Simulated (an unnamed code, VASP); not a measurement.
**Cross-check of C between VASP and the unnamed code**

Aim: how closely do two programs agree when they are given the same cell, functional and k mesh? Of the first pair: The structure shown is frame 35 of the unnamed code's trajectory.

Method: plane waves, with VASP 6.6.1 beside it; PBE, in the unnamed code.

### Step 1. Starting point

The cell holds 160 atoms: 160 C. Cell: a = 10.861 Å, b = 10.861 Å, c = 10.861 Å, α = 90.0°, β = 90.0°, γ = 90.0°. As first built, before any earlier steps moved the atoms or strained the cell (in the runner's words): 160 atoms (160 C) placed at random at 2.49 g/cm^3, melted at 5500 K for 10 ps at fixed volume with the LCBOP (Los and Fasolino, Phys. Rev. B 68, 024107 (2003)). Quenched from 5500 K to 700 K at 500 K/ps and fixed volume, held 5 ps.

### Step 2. The unnamed code: dynamics, PBE

The unnamed code runs on its default PAW (the set named soft_2) files.

One frame of this run of dynamics is then solved in both programs, so the motion causes no difference.

Input file input.yaml:

```yaml
crystal:
  lattice:
    - [10.8607, 0.0, 0.0]
    - [0.0, 10.8607, 0.0]
    - [0.0, 0.0, 10.8607]
  atoms:
    - { symbol: C, position: [0.70902, 0.62782, 0.19501] }
    - { symbol: C, position: [0.85091, 0.07096, 0.8016] }
    - { symbol: C, position: [0.16584, 0.11367, 0.89488] }
    - { symbol: C, position: [0.6071, 0.2645, 0.46702] }
    - { symbol: C, position: [0.16489, 0.24008, 0.68807] }
    - { symbol: C, position: [0.38213, 0.8528, 0.02996] }
    - { symbol: C, position: [0.57717, 0.60311, 0.6407] }
    - { symbol: C, position: [0.24625, 0.74426, 0.2599] }
    - { symbol: C, position: [0.4506, 0.66724, 0.29589] }
    - { symbol: C, position: [0.15617, 0.08051, 0.13998] }
    - { symbol: C, position: [0.45347, 0.60726, 0.67151] }
    - { symbol: C, position: [0.59809, 0.12511, 0.94472] }
    - { symbol: C, position: [0.7392, 0.96645, 0.56232] }
    - { symbol: C, position: [0.61041, 0.77237, 0.49442] }
    - { symbol: C, position: [0.67102, 0.90606, 0.0265] }
    - { symbol: C, position: [0.94572, 0.55635, 0.75667] }
    - { symbol: C, position: [0.96013, 0.06393, 0.56124] }
    - { symbol: C, position: [0.8038, 0.08023, 0.38244] }
    - { symbol: C, position: [0.78437, 0.33962, 0.79117] }
    - { symbol: C, position: [0.12277, 0.4436, 0.58266] }
    - { symbol: C, position: [0.40213, 0.80631, 0.5434] }
    - { symbol: C, position: [0.9237, 0.97272, 0.76497] }
    - { symbol: C, position: [0.46893, 0.75717, 0.98036] }
    - { symbol: C, position: [0.47198, 0.98378, 0.7505] }
    - { symbol: C, position: [0.14891, 0.16139, 0.48476] }
    - { symbol: C, position: [0.51142, 0.35882, 0.01802] }
    - { symbol: C, position: [0.18084, 0.32274, 0.24028] }
    - { symbol: C, position: [0.3389, 0.0078, 0.7627] }
    - { symbol: C, position: [0.55742, 0.29326, 0.12887] }
    - { symbol: C, position: [0.54216, 0.0473, 0.65602] }
[... 124 atom lines left out ...]
    - { symbol: C, position: [0.37463, 0.31534, 0.96621] }
    - { symbol: C, position: [0.66435, 0.37042, 0.83858] }
    - { symbol: C, position: [0.25385, 0.84168, 0.0002] }
    - { symbol: C, position: [0.21018, 0.11703, 0.3804] }
    - { symbol: C, position: [0.81278, 0.2892, 0.55544] }
    - { symbol: C, position: [0.26178, 0.95764, 0.65563] }
kpoints:
  mp_grid: { grid: [1, 1, 1] }
hamiltonian:
  xc: pbe
scf:
  occupations: { method: fermi_dirac, width: 0.025 }
output:
  forces: true
  stress: true
md:
  timestep: 1.0
  n_steps: 104
  ensemble: nvt_nose_hoover
  temperature: 600
  initial_velocities: maxwell_boltzmann
  seed: 931
```

The run is started by

```bash
$ dft run input.yaml --threads 4 --pin off --max-ram 8192MiB --backend cpu --events-out ev --progress --plain --runs-dir out
```

Numbers of over 12 decimals in the logs are rounded to 6 here.

The program printed:

```text
Warning: md: disabling space-group detection — thermal motion breaks the input geometry's symmetry, so no spatial operation reduces the k-mesh or symmetrises the density; time reversal is kept, so that k and −k are solved as one point where they differ and the mesh holds both, and exact exchange and, on two spinor components, a DFT+U term hold to it where the run has them: on two components no moment then forms, and  [...]
Warning: output.stress: scf.convergence.dr2_threshold = 1e-7 eV (the SCF's general default) is looser than the 1.08e-8 eV advised for a printed stress (1e-10 eV for each atom of the cell: 160, of which 108 are counted). What an SCF threshold leaves in a stress goes as its square root, and in the free energy as the threshold itself, and one threshold admits the most on a small cell: [figures from the program's tests c [...]
Engine: dft, aarch64-unknown-linux-gnu
Pseudopotentials: kind: paw
Pseudopotential: C, paw, valence charge 4, recommended cutoff 420 eV (normal), C.paw
Functional definition: PBE
  parameter kappa = 0.804
  parameter beta = 0.066725
  exchange = pbe_x(kappa = kappa, mu = beta*pi^2/3)
  correlation = pbe_c(beta = beta)
Crystal: 160 atoms, lattice volume = 1281.072 Å³
Basis set: ecut = 420 eV, 25173 PW (Γ), exchange–correlation on 150×150×150 points (8 copies of the dense FFT grid, shifted against one another)
Bands: 480, of which v1, the nominal top of the filled ones, is band 320 counted from 1 (319 counted from 0)
Symmetry: 1 space group operations
k-points: 1
Non-local potential: C, projectors of the file, l = 0: 2, l = 1: 2, l = 2: 1
PAW form: soft (Blöchl's): semilocal exchange-correlation on the pseudo side does not see the compensation charge
PAW one-centre angular grid: C, 110 points (default); XC on 64 Gauss nodes
Initial density: superposition of atomic densities (neutral atoms: chi_scale 0, normalization atom), corrected by the library's trained network
Initial wavefunctions: pseudopotential atomic-orbital guess
Functional: x = pbe(κ = 0.804, μ = 0.219515), c = pbe(β = 0.066725)
SCF iter   1: F=—  HF=-39988.634694 eV  |F-HF|=—  |Δ(HF+E_count)|=         —  Δρ=1.61e-2  dr2=8.65e0  ethr=1.77e-3  ⟨swp⟩=6.0  Hψ=2092  notcnv=0  defer=77
preconditioner: auto → Kerker (q_TF=auto, 2.430 Å⁻¹)  [metal: Δε(μ)=0.040 eV  Ē_g=14.235 eV  σ=0.025 eV  W_gap=0.37  n_scr=304 (ndim 8)  ℏωp=26.2 eV  f_vac=0.008  D(μ)=43.43/eV (n_scr^D=340)]
SCF iter   2: F=—  HF=-39988.097392 eV  |F-HF|=—  |Δ(HF+E_count)|=   5.37e-1  Δρ=8.50e-3  dr2=3.33e0  ethr=1.35e-3  ⟨swp⟩=1.0  Hψ=552  notcnv=0  defer=81
SCF iter   3: F=—  HF=-39987.794008 eV  |F-HF|=—  |Δ(HF+E_count)|=   3.03e-1  Δρ=2.13e-3  dr2=1.68e-1  ethr=5.21e-4  ⟨swp⟩=2.0  Hψ=380  notcnv=0  defer=103
SCF iter   4: F=—  HF=-39987.789713 eV  |F-HF|=—  |Δ(HF+E_count)|=   4.30e-3  Δρ=8.10e-4  dr2=1.83e-2  ethr=2.63e-5  ⟨swp⟩=3.0  Hψ=630  notcnv=0  defer=137
SCF iter   5: F=—  HF=-39987.789249 eV  |F-HF|=—  |Δ(HF+E_count)|=   4.64e-4  Δρ=2.43e-4  dr2=3.63e-3  ethr=2.86e-6  ⟨swp⟩=2.0  Hψ=344  notcnv=0  defer=137
SCF iter   6: F=—  HF=-39987.789326 eV  |F-HF|=—  |Δ(HF+E_count)|=   7.67e-5  Δρ=9.57e-5  dr2=3.89e-4  ethr=5.67e-7  ⟨swp⟩=3.0  Hψ=644  notcnv=0  defer=137
SCF iter   7: F=—  HF=-39987.789433 eV  |F-HF|=—  |Δ(HF+E_count)|=   1.08e-4  Δρ=3.26e-5  dr2=5.66e-5  ethr=6.08e-8  ⟨swp⟩=2.0  Hψ=419  notcnv=0  defer=137
SCF iter   8: F=—  HF=-39987.787102 eV  |F-HF|=—  |Δ(HF+E_count)|=   2.33e-3  Δρ=1.33e-5  dr2=7.04e-6  ethr=8.84e-9  ⟨swp⟩=3.0  Hψ=878  notcnv=0  defer=137
SCF iter   9: F=—  HF=-39987.787104 eV  |F-HF|=—  |Δ(HF+E_count)|=   1.74e-6  Δρ=4.72e-6  dr2=8.94e-7  ethr=1.10e-9  ⟨swp⟩=3.0  Hψ=745  notcnv=0  defer=137
SCF iter  10: F=—  HF=-39987.787104 eV  |F-HF|=—  |Δ(HF+E_count)|=   2.97e-7  Δρ=1.79e-6  dr2=1.41e-7  ethr=1.40e-10  ⟨swp⟩=2.0  Hψ=491  notcnv=0  defer=137
SCF iter  11: F=-39987.787104 eV  HF=-39987.787104 eV  |F-HF|=5.35e-9  |Δ(HF+E_count)|=   4.76e-8  Δρ=7.28e-7  dr2=2.58e-8  ethr=1.56e-11  ⟨swp⟩=3.0  Hψ=1126  notcnv=0
[...]
atom   3  C      1.09647319    -0.78571317    -0.73211156
  atom   4  C      0.33455664    -2.08889987     0.65445288
  atom   5  C      0.18132810     0.36805310     1.12686773
  atom   6  C     -0.17928326    -0.34517924     1.14340712
  atom   7  C     -2.04297155    -1.17160010    -2.59677805
  atom   8  C     -0.59808474     0.94856717    -2.34494727
  atom   9  C     -0.51221237     1.10667681    -0.35327438
  atom  10  C     -0.84955607    -0.46283944    -0.40351573
  atom  11  C      2.87247857    -0.53711853     0.94337072
  atom  12  C     -1.96184558     2.42629189    -1.03796162
  atom  13  C     -0.61089731     2.75663112     3.16022632
  atom  14  C      1.66396550     1.58435559     0.69445619
  atom  15  C     -1.59761106     0.94261376    -0.04308437
  atom  16  C     -1.82270090     0.42968510    -0.20587509
  atom  17  C     -1.59886664     0.49509484     0.19642159
  atom  18  C      0.16725736    -1.57537330     3.12079677
  atom  19  C     -0.24687800    -0.88130279    -0.06966121
  atom  20  C      1.94876955     1.93109985     1.03137974
  atom  21  C     -2.15521446     0.77078488    -1.04476925
  atom  22  C     -1.14959221     1.79177082     0.06470321
  atom  23  C      0.00376763     0.96394896    -0.88857619
  atom  24  C     -1.78414668    -0.43843304     1.67620291
  atom  25  C      2.01277211     0.26724750    -0.01937715
  atom  26  C      0.31553259    -1.25336661    -0.27520252
[...]
atom 153  C      0.89067334     0.90900292    -2.19193681
  atom 154  C      3.06934107    -1.21296665    -1.08717372
  atom 155  C     -1.03930514    -1.59859651    -2.22097647
  atom 156  C     -1.78211025    -0.50230351    -1.01437141
  atom 157  C      1.11112040    -1.34883085    -1.57773154
  atom 158  C      1.30466306     2.30864097     2.03052030
  atom 159  C      0.29479626    -0.41238115    -1.17246588
  atom 160  C      0.21344754    -0.72790567    -0.11361257
  max |Σ_I F_I| component: 1.23e-4 eV/Å
--- Stress (GPa, compression-positive) ---
       -7.322064       4.050773       0.775293
        4.050773      -0.402385       1.274844
        0.775293       1.274845       2.159592
  P = ⅓ Tr σ = -1.8550 GPa (-18.550 kbar)
--- MD trajectory: 104 steps, t = 0.0 → 104.0 fs ---
  final state: T = 841.2 K   F+E_penalty+E_count = -39996.14987422 eV   E_kin = 17.287696 eV
  conserved energy: peak-to-peak 5.616e-2 eV (3.510e-4 eV/atom) over 104.0 fs
```

Run time: 20 min. Hardware: 4 threads of Arm Neoverse V2, shared host.

### Step 3. VASP: single point, PBE, pair 1

The same cell, functional, mesh and smearing now go to VASP, with its own data sets.

Lines of VASP's logs that name or quote its potential files are left out.

Input file INCAR:

```
SYSTEM = C
PREC = Accurate
ENCUT = 520
EDIFF = 1E-06
NELM = 120
ISMEAR = -1
SIGMA = 0.025
LREAL = Auto
ALGO = Normal
GGA = PE
NBANDS = 432
LORBIT = 11
LWAVE = .FALSE.
LCHARG = .FALSE.
ISIF = 2
LASPH = .TRUE.
GGA_COMPAT = .FALSE.
```

Input file POSCAR:

```
C
1.0
   10.8607000000      0.0000000000      0.0000000000
    0.0000000000     10.8607000000      0.0000000000
    0.0000000000      0.0000000000     10.8607000000
C
160
Direct
    0.6770834292      0.6033312770      0.2145902198
    0.8248087140      0.0665334647      0.8136031747
    0.1808815270      0.1352030716      0.9071330577
    0.6118574309      0.2595044518      0.4766359443
    0.1746848730      0.2492380786      0.6958115039
    0.3737328165      0.8519892825      0.0310937601
    0.6071708085      0.6164427707      0.6500685959
    0.2392203081      0.7323284871      0.2640161316
    0.4536908302      0.6661541153      0.2979550121
    0.1861942600      0.0755292016      0.1237028921
    0.4696842745      0.6039205576      0.6745513641
    0.5908182714      0.1249366984      0.9564853094
    0.7437642141      0.9631791689      0.5538132901
    0.6160284328      0.7651716740      0.4934396494
    0.6632169197      0.9081090537      0.0345189537
    0.9383833455      0.5475798061      0.7642693381
    0.9500400527      0.0793595256      0.5623210290
    0.8142477004      0.1012549836      0.3862274071
    0.7857964956      0.3323818907      0.7930980508
    0.1224138407      0.4451646763      0.5636192879
    0.4084175053      0.8130415167      0.5580119145
    0.9220031858      0.9838868581      0.7750237093
    0.4827036931      0.7601996188      0.9873028442
    0.4820683750      0.9808207574      0.7472814828
    0.1432320200      0.1631294484      0.4818197722
    0.5105472023      0.3615973188      0.0085998140
    0.1718213375      0.3203845056      0.2439437605
    0.3419024556      0.0111963317      0.7649230713
    0.5614831457      0.2870072831      0.1179850286
    0.5404071561      0.0332391098      0.6544145405
[... 124 atom lines left out ...]
    0.3680794056      0.3009106227      0.9666688151
    0.6721666191      0.3671678621      0.8395775595
    0.2316517352      0.8420543796      0.9968786542
    0.2026664948      0.1187308369      0.3667995617
    0.8076459160      0.3029915199      0.5681401751
    0.2582706455      0.9762906627      0.6656016647
```

Input file KPOINTS:

```
Automatic mesh
0
Gamma
1 1 1
0 0 0
```

Potentials, in the order of the species: C (PBE family, release 64).

The run is started by

```bash
$ export OMP_NUM_THREADS=3
$ mpirun -np 1 vasp_gam
```

The program printed:

```text
[banner, memory and clock lines left out]
running    1 mpi-ranks, on    1 nodes
[...]
Offloading initialized ...    1 GPUs detected
[...]
LDA part: xc-table for (Slater+PW92), standard interpolation
 POSCAR, INCAR and KPOINTS ok, starting setup
[...]
entering main loop
       N       E                     dE             d eps       ncg     rms          rms(c)
DAV:   1     0.440763979715E+04    0.44076E+04   -0.37674E+05   864   0.149E+03
DAV:   2    -0.959517821900E+03   -0.53672E+04   -0.50388E+04  1120   0.340E+02
DAV:   3    -0.138039431510E+04   -0.42088E+03   -0.40646E+03  1024   0.935E+01
DAV:   4    -0.139263733121E+04   -0.12243E+02   -0.12134E+02  1032   0.168E+01
[...]
DAV:  18    -0.131767381444E+04   -0.58059E-05   -0.14477E-05   960   0.711E-03    0.855E-03
DAV:  19    -0.131767381590E+04   -0.14637E-05   -0.41290E-06   784   0.398E-03    0.397E-03
DAV:  20    -0.131767381612E+04   -0.21044E-06   -0.13127E-06   552   0.213E-03
   1 F= -.13176738E+04 E0= -.13176417E+04  d E =-.641505E-01
```

From OUTCAR (step 3):

```text
  FREE ENERGIE OF THE ION-ELECTRON SYSTEM (eV)
  ---------------------------------------------------
  free  energy   TOTEN  =     -1317.6738161152 eV

  energy  without entropy=    -1317.6096656051  energy(sigma->0) =    -1317.64174086
```

The run ends at a pressure of 0.25 GPa, with forces up to 5.8 eV/Å.

### Step 4. Side by side

Known differences besides the potentials themselves: the cutoff is 420 eV in the unnamed code and 520 eV in VASP (PREC = Accurate, projectors in real space). Total energies have different zeros and are not compared.

Forces on 10 of the 160 atoms, those with the largest forces and the largest differences (eV/Å; atoms numbered as in POSCAR):

| atom | unnamed code x, y, z | VASP x, y, z |
| --- | --- | --- |
| C53 | -0.736, 1.371, 0.736 | -0.783, 1.423, 0.772 |
| C81 | 1.494, 4.355, -0.492 | 1.497, 4.360, -0.496 |
| C83 | -0.103, 0.345, 1.627 | -0.094, 0.366, 1.682 |
| C97 | 1.230, 2.356, -3.907 | 1.226, 2.375, -3.940 |
| C110 | 2.596, 0.874, 0.503 | 2.637, 0.921, 0.507 |
| C116 | -0.697, -3.099, 4.720 | -0.688, -3.109, 4.751 |
| C141 | -1.216, -4.901, 2.017 | -1.201, -4.941, 2.017 |
| C142 | -4.853, -2.003, -2.294 | -4.866, -2.005, -2.322 |
| C146 | -2.500, 1.805, -3.611 | -2.518, 1.791, -3.619 |
| C148 | -0.968, 4.005, -2.385 | -1.001, 4.020, -2.401 |

The forces differ by 17 meV/Å r.m.s., which is 1.1 % of the r.m.s. force of 1.546 eV/Å (both taken over all components).

### Step 5. The unnamed code: dynamics, PBE

One frame of this run of dynamics is then solved in both programs, so the motion causes no difference.

The structure compared here is frame 70 of the unnamed code's trajectory.

This is the run of step 2 again, met here at its other cell.

### Step 6. VASP: single point, PBE, pair 2

The same cell, functional, mesh and smearing now go to VASP, with its own data sets.

INCAR is that of step 3.

Input file POSCAR:

```
C
1.0
   10.8607000000      0.0000000000      0.0000000000
    0.0000000000     10.8607000000      0.0000000000
    0.0000000000      0.0000000000     10.8607000000
C
160
Direct
    0.6959404090      0.6511734971      0.1676687506
    0.8132256669      0.0594344748      0.8040641948
    0.1769315053      0.1150017955      0.8914526688
    0.6262395610      0.2578747226      0.4581196424
    0.1842606830      0.2531973077      0.6875615752
    0.3763017117      0.8394762769      0.0440579337
    0.6105960021      0.6206966402      0.6436601692
    0.2384652923      0.7515813898      0.2633716059
    0.4309759039      0.6546355207      0.3169777270
    0.1560580810      0.0800777114      0.1267597853
    0.4890384598      0.6181921976      0.6813557137
    0.6134411226      0.1225703684      0.9811890578
    0.7256898727      0.9590357896      0.5549826438
    0.6011122672      0.7730717173      0.4875376357
    0.6648834790      0.8907344830      0.0450891747
    0.9453166002      0.5476902962      0.7595182631
    0.9481064756      0.0770944783      0.5640428333
    0.8082720267      0.0946163691      0.3867706501
    0.7884574659      0.3218945372      0.8036866869
    0.1221744455      0.4517204232      0.5741526789
    0.4019906636      0.8092756452      0.5730293627
    0.9218098281      0.9957829606      0.7836787684
    0.4661577983      0.7503199610      0.9853416446
    0.4762860589      0.9922933144      0.7688362629
    0.1359949175      0.1806973768      0.4760282486
    0.5181433978      0.3380721316      0.9934902907
    0.1780916516      0.3283397939      0.2346257608
    0.3408620071      0.0068227646      0.7765521559
    0.5724584972      0.2899076487      0.1192740799
    0.5241835241      0.0292706732      0.6561823824
[... 124 atom lines left out ...]
    0.3743128896      0.3009198302      0.9725247912
    0.6734096329      0.3457327797      0.8500464979
    0.2481423849      0.8441076542      0.0020716897
    0.1970959515      0.1279383465      0.3686318561
    0.8082259891      0.2998609666      0.5653687147
    0.2552966199      0.9687773348      0.6823869548
```

KPOINTS is that of step 3.

The program printed:

```text
[... set-up lines as in an earlier step ...]
 entering main loop
       N       E                     dE             d eps       ncg     rms          rms(c)
DAV:   1     0.440118663099E+04    0.44012E+04   -0.37702E+05   864   0.149E+03
DAV:   2    -0.967297038130E+03   -0.53685E+04   -0.50280E+04  1120   0.340E+02
DAV:   3    -0.138191728253E+04   -0.41462E+03   -0.40158E+03  1024   0.932E+01
DAV:   4    -0.139394693018E+04   -0.12030E+02   -0.11928E+02  1032   0.167E+01
[...]
DAV:  17    -0.131927566554E+04   -0.10548E-04   -0.25570E-05   992   0.904E-03    0.756E-03
DAV:  18    -0.131927566871E+04   -0.31710E-05   -0.75444E-06   992   0.458E-03    0.391E-03
DAV:  19    -0.131927566921E+04   -0.49984E-06   -0.15830E-06   592   0.226E-03
   1 F= -.13192757E+04 E0= -.13192375E+04  d E =-.763400E-01
```

From OUTCAR (step 6):

```text
  FREE ENERGIE OF THE ION-ELECTRON SYSTEM (eV)
  ---------------------------------------------------
  free  energy   TOTEN  =     -1319.2756692123 eV

  energy  without entropy=    -1319.1993292499  energy(sigma->0) =    -1319.23749923
```

The run ends at a pressure of 0.03 GPa, with forces up to 6.0 eV/Å.

[end of part 1 of 2]

[Lines on the potential files, build, host, timing and source positions are cut from VASP's logs without a mark.]

[Logs are printed without paths, hosts, clocks, repeated set-up lines and the standing remarks that a program may print on its own settings, such as how far it seeks lower states.]

[Hosts, paths, dates, database ids (printed as entryN), source tags and the programs' standing remarks are cut or masked in the printed files.]

[VASP runs that did not converge can be left out without a line of their own.]
